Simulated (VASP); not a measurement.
# Na4LiW8O26 (a cell with a defect) (Li_i hop between voids (3.7 A)) in VASP: a series of runs

Runs on Na4LiW8O26 (a cell with a defect) (Li_i hop between voids (3.7 A)). Level: LDA. Tasks: single point.

Everything below comes from runs of VASP 6.6.1. Logs are shortened: lines on timing, memory, paths and dates and some standing lists are left out, and cuts for length are marked.

### 1 The cell of the first run

The cell holds a defect, 39 atoms: a = 7.606 Å, b = 8.211 Å, c = 8.293 Å, α = 94.98°, β = 102.94°, γ = 90.41°.

### 2 Single point, LDA

File INCAR:

```
SYSTEM = Na4LiW8O26
PREC = Accurate ; ENCUT = 520
EDIFF = 1E-7 ; ISMEAR = 0
SIGMA = 0.01 ; LREAL = Auto
LASPH = .True. ; NELM = 60
ALGO = Normal ; ISIF = 2
LWAVE = .False. ; LCHARG = .False.
GGA = CA ; NELECT = 298.0
NBANDS = 174
```

File KPOINTS:

```
Automatic mesh
0
Gamma
  1 1 1
  0.25 0.25 0.25
```

File POSCAR:

```
Na4LiW8O26
1.0
    7.6061955400     -0.0004700500      0.0115955600
   -0.0588766700      8.2111294800      0.0499971800
   -1.8699953900     -0.7827419400      8.0415861000
Na W O Li
4 8 26 1
Direct
    0.3527802588      0.6854858045      0.4224430250
    0.1467739839      0.3183352171      0.5716260640
    0.8528237178      0.6913904384      0.4207332257
    0.6479119449      0.3209185181      0.5750732529
    0.4799590910      0.6370422685      0.8230029756
    0.0254726053      0.3728192694      0.1767572592
    0.4351860035      0.0284705456      0.7902001233
    0.0617286082      0.9744659238      0.1947178895
    0.9802636218      0.6373175087      0.8218836600
    0.5326184427      0.3754468807      0.1801763592
    0.9288870736      0.0288767415      0.7931899502
    0.5646171046      0.9765685374      0.1920662487
    0.4971635065      0.8511016816      0.9881333518
    0.2965951514      1.0010949257      0.1752488716
    0.2191423124      0.6507258259      0.8390773141
    0.2853048825      0.3555387410      0.1561377047
    0.0017664478      0.5061410734      0.0001508273
    0.4169359414      0.4924122983      0.6524757806
    0.0863576048      0.5127509916      0.3503328195
    0.4128376581      0.1592500209      0.6347998766
    0.0716625482      0.1886509548      0.3071238666
    0.1987763887      0.0245758960      0.8094678425
    0.0028930287      0.1621300467     -0.0016998626
    0.0947427976      0.8396059763      0.3462441909
    0.4224260462      0.8172307562      0.6815745591
    0.9964411139      0.8502550233      0.9894547238
    0.8014158132      0.9867654971      0.1859956014
    0.7184578745      0.6498977609      0.8367150385
    0.7835055377      0.3626856645      0.1590392167
    0.5023316087      0.5098024955      0.0038507946
    0.9196463746      0.4946843918      0.6494111107
    0.5832953397      0.5151914076      0.3542076415
    0.9079675639      0.1609422272      0.6389470791
    0.5786856991      0.1902042879      0.3072788262
    0.6969900594      0.0186945806      0.8100153692
    0.4957051882      0.1619598275     -0.0028743725
    0.5766630854      0.8419962337      0.3426838682
    0.9251791705      0.8187077194      0.6824256911
    0.2517062257      0.1594352916      1.0124633262
```

Potentials or basis: VASP PAW LDA potentials, release 64 (Na_pv, W_sv, O, Li_sv).

The run is started by

```bash
$ cat potpaw_LDA.64/Na_pv/POTCAR potpaw_LDA.64/W_sv/POTCAR potpaw_LDA.64/O/POTCAR potpaw_LDA.64/Li_sv/POTCAR > POTCAR
$ mpirun -np 1 vasp_std > vasp.out
```

OUTCAR:

```text
SYSTEM = Na4LiW8O26
   PREC = Accurate
   ENCUT = 520
   EDIFF = 1E-7
   ISMEAR = 0
   LREAL = Auto
   LASPH = .True.
   NELM = 60
   ISIF = 2
   GGA = CA
   NELECT = 298.0

 ion  position               nearest neighbor table
   1  0.353  0.685  0.422-  25 2.27  24 2.34  37 2.37
   2  0.147  0.318  0.572-  21 2.30
   3  0.853  0.691  0.421-  38 2.27
   4  0.648  0.321  0.575-  34 2.33  33 2.37
   5  0.480  0.637  0.823-  18 1.74  28 1.79  30 1.88  25 1.96  15 2.02  13 2.12   7 3.26
   6  0.025  0.373  0.177-  19 1.74  29 1.81  17 1.88  21 1.92  16 2.03  23 2.16  39 2.93   8 3.30

   7  0.435  0.028  0.790-  20 1.73  22 1.84  25 1.88  36 1.92  35 1.96  13 2.26  39 2.71   5 3.26
                            12 3.32
   8  0.062  0.974  0.195-  24 1.72  14 1.84  26 1.87  21 1.91  27 1.97  23 2.31  39 2.83   6 3.30
                            11 3.33
   9  0.980  0.637  0.822-  31 1.74  15 1.79  17 1.88  38 1.96  28 2.03  26 2.12  11 3.26
  10  0.533  0.375  0.180-  32 1.73  16 1.85  30 1.88  34 1.92  29 1.96  36 2.19  39 2.80  12 3.29

  11  0.929  0.029  0.793-  33 1.73  35 1.80  38 1.88  23 1.91  22 2.03  26 2.26  39 2.85   9 3.26
                             8 3.33
  12  0.565  0.977  0.192-  37 1.73  27 1.81  13 1.87  34 1.91  14 2.02  36 2.29  39 3.00  10 3.29
                             7 3.32
  13  0.497  0.851  0.988-  12 1.87   5 2.12   7 2.26
  14  0.297  0.001  0.175-   8 1.84  39 1.93  12 2.02
  15  0.219  0.651  0.839-   9 1.79   5 2.02
  16  0.285  0.356  0.156-  10 1.85  39 1.90   6 2.03
  17  0.002  0.506  0.000-   6 1.88   9 1.88
  18  0.417  0.492  0.652-   5 1.74
  19  0.086  0.513  0.350-   6 1.74
  20  0.413  0.159  0.635-   7 1.73
  21  0.072  0.189  0.307-   8 1.91   6 1.92   2 2.30
  22  0.199  0.025  0.809-   7 1.84  39 1.89  11 2.03
  23  0.003  0.162  0.998-  39 1.87  11 1.91   6 2.16   8 2.31
  24  0.095  0.840  0.346-   8 1.72   1 2.34
  25  0.422  0.817  0.682-   7 1.88   5 1.96   1 2.27
  26  0.996  0.850  0.989-   8 1.87   9 2.12  11 2.26
  27  0.801  0.987  0.186-  12 1.81   8 1.97
  28  0.718  0.650  0.837-   5 1.79   9 2.03
  29  0.784  0.363  0.159-   6 1.81  10 1.96
  30  0.502  0.510  0.004-   5 1.88  10 1.88
  31  0.920  0.495  0.649-   9 1.74
  32  0.583  0.515  0.354-  10 1.73
  33  0.908  0.161  0.639-  11 1.73   4 2.37
  34  0.579  0.190  0.307-  12 1.91  10 1.92   4 2.33
  35  0.697  0.019  0.810-  11 1.80   7 1.96
  36  0.496  0.162  0.997-  39 1.89   7 1.92  10 2.19  12 2.29
  37  0.577  0.842  0.343-  12 1.73   1 2.37
  38  0.925  0.819  0.682-  11 1.88   9 1.96   3 2.27
  39  0.252  0.159  0.012-  23 1.87  36 1.89  22 1.89  16 1.90  14 1.93   7 2.71  10 2.80   8 2.83
                            11 2.85   6 2.93  12 3.00

  LATTYP: Found a triclinic cell.
 ALAT       =     9.9182230279
 B/A-ratio  =     0.7668918486
 C/A-ratio  =     0.8279197541
 COS(alpha) =     0.0072225375
 COS(beta)  =     0.0781665027
 COS(gamma) =     0.5795916092

  Lattice vectors:

 A1 = (  -5.7362001500,   0.7832119900,  -8.0531816600)
 A2 = (  -7.6061955400,   0.0004700500,  -0.0115955600)
 A3 = (  -0.0588766700,   8.2111294800,   0.0499971800)

Analysis of symmetry for initial positions (statically):
=====================================================================
 Subroutine PRICEL returns:
 Original cell was already a primitive cell.

 Routine SETGRP: Setting up the symmetry group for a
 triclinic supercell.

 Subroutine GETGRP returns: Found  1 space group operations
 (whereof  1 operations were pure point group operations)
 out of a pool of  2 trial point group operations.

The static configuration has the point symmetry C_1 .

Analysis of symmetry for dynamics (positions and initial velocities):
=====================================================================
 Subroutine PRICEL returns:
 Original cell was already a primitive cell.

 Routine SETGRP: Setting up the symmetry group for a
 triclinic supercell.

 Subroutine GETGRP returns: Found  1 space group operations
 (whereof  1 operations were pure point group operations)
 out of a pool of  2 trial point group operations.

The dynamic configuration has the point symmetry C_1 .

 Subroutine INISYM returns: Found  1 space group operations
 (whereof  1 operations are pure point group operations),
 and found     1 'primitive' translations

----------------------------------------------------------------------------------------

                                     Primitive cell

  volume of cell :     502.7170

  direct lattice vectors                    reciprocal lattice vectors
     7.606195540 -0.000470050  0.011595560     0.131425115  0.000755827  0.030635247
    -0.058876670  8.211129480  0.049997180    -0.000010536  0.121713727  0.011844770
    -1.869995390 -0.782741940  8.041586100    -0.000189443 -0.000757824  0.124235760

  length of vectors
     7.606204393  8.211492770  8.293170365     0.134950548  0.122288716  0.124238216

  position of ions in fractional coordinates (direct lattice)
     0.352780259  0.685485804  0.422443025
     0.146773984  0.318335217  0.571626064
     0.852823718  0.691390438  0.420733226
     0.647911945  0.320918518  0.575073253
     0.479959091  0.637042268  0.823002976
     0.025472605  0.372819269  0.176757259
[... 31 lines left out ...]
     0.925179171  0.818707719  0.682425691
     0.251706226  0.159435292  0.012463326

  ion indices of the primitive-cell ions
   primitive index   ion index
                 1           1
                 2           2
                 3           3
                 4           4
                 5           5
                 6           6
[... 31 lines left out ...]
                38          38
                39          39

----------------------------------------------------------------------------------------

 KPOINTS: Automatic mesh

Automatic generation of k-mesh.
 Grid dimensions read from file:
 generate k-points for:    1    1    1

 Generating k-lattice:

  Cartesian coordinates                     Fractional coordinates (reciprocal lattice)
     0.131425115  0.000755827  0.030635247     1.000000000 -0.000000000 -0.000000000
    -0.000010536  0.121713727  0.011844770    -0.000000000  1.000000000  0.000000000
    -0.000189443 -0.000757824  0.124235760     0.000000000  0.000000000  1.000000000

  Length of vectors
     0.134950548  0.122288716  0.124238216

  Shift w.r.t. Gamma in fractional coordinates (k-lattice)
     0.250000000  0.250000000  0.250000000

 Subroutine IBZKPT returns following result:
 ===========================================

 Found      1 irreducible k-points:

 Following reciprocal coordinates:
            Coordinates               Weight
  0.250000  0.250000  0.250000      2.000000
   k-points           NKPTS =      1   k-points in BZ     NKDIM =      1   number of bands    NBANDS=    174
   number of dos      NEDOS =    301   number of ions     NIONS =     39
   total plane-waves  NPLWV = 245760
   dimension x,y,z NGX =    60 NGY =   64 NGZ =   64
   dimension x,y,z NGXF=   120 NGYF=  128 NGZF=  128
   ions per type =               4   8  26   1
   NGX,Y,Z   is equivalent  to a cutoff of  13.11, 12.96, 12.83 a.u.
   NGXF,Y,Z  is equivalent  to a cutoff of  26.23, 25.91, 25.66 a.u.
 SYSTEM =  Na4LiW8O26
   PREC   = accura    normal or accurate (medium, high low for compatibility)
   ISTART =      0    job   : 0-new  1-cont  2-samecut
   ICHARG =      2    charge: 1-file 2-atom 10-const
   ISPIN  =      1    spin polarized calculation?
   LNONCOLLINEAR =      F non collinear calculations
   LSORBIT =      F    spin-orbit coupling
   LASPH  =      T    aspherical Exc in radial PAW
   ENCUT  =  520.0 eV  38.22 Ry    6.18 a.u.  14.14 15.27 15.42*2*pi/ulx,y,z
   NELM   =     60;   NELMIN=  2; NELMDL= -5     # of ELM steps
   EDIFF  = 0.1E-06   stopping-criterion for ELM
   LREAL  =      T    real-space projection
   EDIFFG = 0.1E-05   stopping-criterion for IOM
   NSW    =      0    number of steps for IOM
   IBRION =     -1    ionic relax: 0-MD 1-quasi-New 2-CG
   NFREE  =      0    steps in history (QN), initial steepest desc. (CG)
   ISIF   =      2    stress and relaxation
   ISYM   =      2    0-nonsym 1-usesym 2-fastsym
   POTIM  = 0.5000    time-step for ionic-motion
   TEBEG  =    0.0;   TEEND  =   0.0 temperature during run
   PSTRESS=    0.0 pullay stress
   NELECT =     298.0000    total number of electrons
   NUPDOWN=      -1.0000    fix difference up-down
   EMIN   =  10.00;   EMAX   =-10.00  energy-range for DOS
   EFERMI =   0.00;   METHOD = LEGACY
   ISMEAR =     0;   SIGMA  =   0.01  broadening in eV -4-tet -1-fermi 0-gaus
   EFERMI_NEDOS =   21; number of points for ismear=-14 and -15
   IALGO  =     38    algorithm
   IMIX   =      4    mixing-type and parameters
     AMIX     =   0.40;   BMIX     =  1.00
     AMIX_MAG =   1.60;   BMIX_MAG =  1.00
  volume/ion in A,a.u.               =      12.89        86.99
  Fermi-wavevector in a.u.,A,eV,Ry     =   1.375221  2.598790 25.731772  1.891232
  Thomas-Fermi vector in A             =   2.500576
   LORBIT       =      0    0 simple, 1 ext, 2 COOP (PROOUT), +10 PAW based schemes
   GGA     = CA    functional components
   LHFCALC =     F    Hartree Fock is set to
   AEXX    =    0.0000 exact exchange contribution
   IVDW    =     0    specifies the selected vdW correction
   LEPSILON=     F    determine dielectric tensor
   LRPA    =     F    only Hartree local field effects (RPA)
 non-spin polarized calculation
 Gauss-broadening in eV      SIGMA  =   0.01
  energy-cutoff  :      520.00
  volume of cell :      502.72
 maximum number of plane-waves:     13517
 NGX is ok and might be reduce to    56
   NGX = 29   NGY = 31   NGZ = 31

 number of electron     298.0000003 magnetization

 Free energy of the ion-electron system (eV)
  ---------------------------------------------------
  ext. energy  EPLUGINS =         0.00000000
  ---------------------------------------------------
  free energy    TOTEN  =      -356.80912071 eV

  energy without entropy =     -356.80912071  energy(sigma->0) =     -356.80912071

 E-fermi :   1.5922     XC(G=0): -10.4928

 val. band max:        1.3705617281   @ k =   0.2500   0.2500   0.2500
 cond. band min:       3.5673734527   @ k =   0.2500   0.2500   0.2500
 fundamental gap:      2.1968117246
 Fermi energy:         1.5921642892

 k-point     1 :       0.2500    0.2500    0.2500
  band No.  band energies     occupation
      1     -72.4939      2.00000
      2     -72.4532      2.00000
      3     -72.3223      2.00000
      4     -72.3202      2.00000
      5     -72.2364      2.00000
      6     -72.2216      2.00000
[... 153 lines left out ...]
    160       5.7067      0.00000
    161       5.7383      0.00000
 [bands above 161 left out]

------------------------ aborting loop because EDIFF is reached ----------------------------------------

  FORCE on cell =-STRESS in cart. coord.  units (eV):
  Direction    XX          YY          ZZ          XY          YZ          ZX
  --------------------------------------------------------------------------------------
  -------------------------------------------------------------------------------------
  Total        0.7775661      2.2002460      2.0728858      0.6422162      0.1111731      0.1421101
  in kB        2.4781313      7.0122638      6.6063622      2.0467664      0.3543128      0.4529100
  external PRESSURE =       5.3655858 kB  Pullay stress =       0.0000000 kB

 VOLUME and BASIS-vectors are now :
 -----------------------------------------------------------------------------
  energy-cutoff  :      520.00
  volume of cell :      502.72
      direct lattice vectors                 reciprocal lattice vectors
     7.606195540 -0.000470050  0.011595560     0.131425115  0.000755827  0.030635247
    -0.058876670  8.211129480  0.049997180    -0.000010536  0.121713727  0.011844770
    -1.869995390 -0.782741940  8.041586100    -0.000189443 -0.000757824  0.124235760

 POSITION                                       TOTAL-FORCE (eV/Angst)
 -----------------------------------------------------------------------------------
      1.85299      5.29778      3.43547         0.000655     -0.003765      0.000624
      0.02871      2.16639      4.61440         0.001039      0.004233     -0.003018
      5.65927      5.34737      3.42782         0.001655     -0.003697      0.000847
      3.83387      2.18467      4.64806         0.000420      0.005176     -0.004452
      2.07414      4.58641      6.65567        -0.235784      0.297810      0.302902
     -0.15874      2.92290      1.44034         0.202591     -0.277837     -0.352669
[... 31 lines left out ...]
      5.71276      6.18792      5.53945         0.014383     -0.097188     -0.274200
      1.88183      1.29927      0.11111         0.003069      0.006210     -0.004600
 -----------------------------------------------------------------------------------
    total drift:                               -0.014598     -0.009792      0.029772

  FREE ENERGIE OF THE ION-ELECTRON SYSTEM (eV)
  ---------------------------------------------------
  free  energy   TOTEN  =      -356.8091207122 eV

  energy  without entropy=     -356.8091207122  energy(sigma->0) =     -356.80912071
```

Run time: 1.8 min. Hardware: 1 thread of Intel Xeon 6975P-C (Granite Rapids), shared host; peak memory 0.44 GiB.

What came out:

| Item | Value |
| --- | --- |
| Free energy | -356.8091 eV |
| Largest force | 0.651 eV/Å |

Forces on the atoms (eV/Å):
```
Na   0.001 -0.004  0.001
Na   0.001  0.004 -0.003
Na   0.002 -0.004  0.001
Na   0.000  0.005 -0.004
W   -0.236  0.298  0.303
W    0.203 -0.278 -0.353
W    0.122 -0.274  0.317
W   -0.147  0.333 -0.249
W   -0.245  0.289  0.311
W    0.119 -0.269 -0.367
W    0.204 -0.282  0.309
W   -0.167  0.352 -0.252
O   -0.018 -0.142 -0.214
O    0.231  0.040 -0.031
O    0.318  0.024  0.032
O   -0.217 -0.020 -0.032
O   -0.007  0.005  0.000
O   -0.050 -0.365 -0.460
O    0.040  0.360  0.483
O    0.039  0.443 -0.461
O   -0.006  0.028  0.271
O   -0.235 -0.006  0.027
O    0.011  0.127  0.179
O   -0.009 -0.464  0.458
O    0.002 -0.109 -0.275
O   -0.012 -0.142 -0.213
O    0.222  0.014 -0.010
O    0.317  0.019  0.022
O   -0.218 -0.015 -0.034
O   -0.007  0.005  0.007
O   -0.041 -0.360 -0.467
O    0.021  0.365  0.502
O    0.040  0.446 -0.458
O    0.001  0.009  0.275
O   -0.245 -0.020  0.035
O    0.011  0.136  0.176
O   -0.064 -0.458  0.453
O    0.014 -0.097 -0.274
Li   0.003  0.006 -0.005
```

Caveat: the k points lie up to 0.85 Å⁻¹ apart; the cell carries a net charge on a neutralising background, which shifts energy and pressure; the cell is charged against a uniform background, so pressure and absolute levels hang on convention; the cutoff is under 1.25 times the usual one of these potentials, so pressure, stress and relaxed cells hold a basis-set (Pulay) error; spin-orbit coupling is left out, which moves the levels of the heavy elements.

(Part 1 of 2 ends here.)
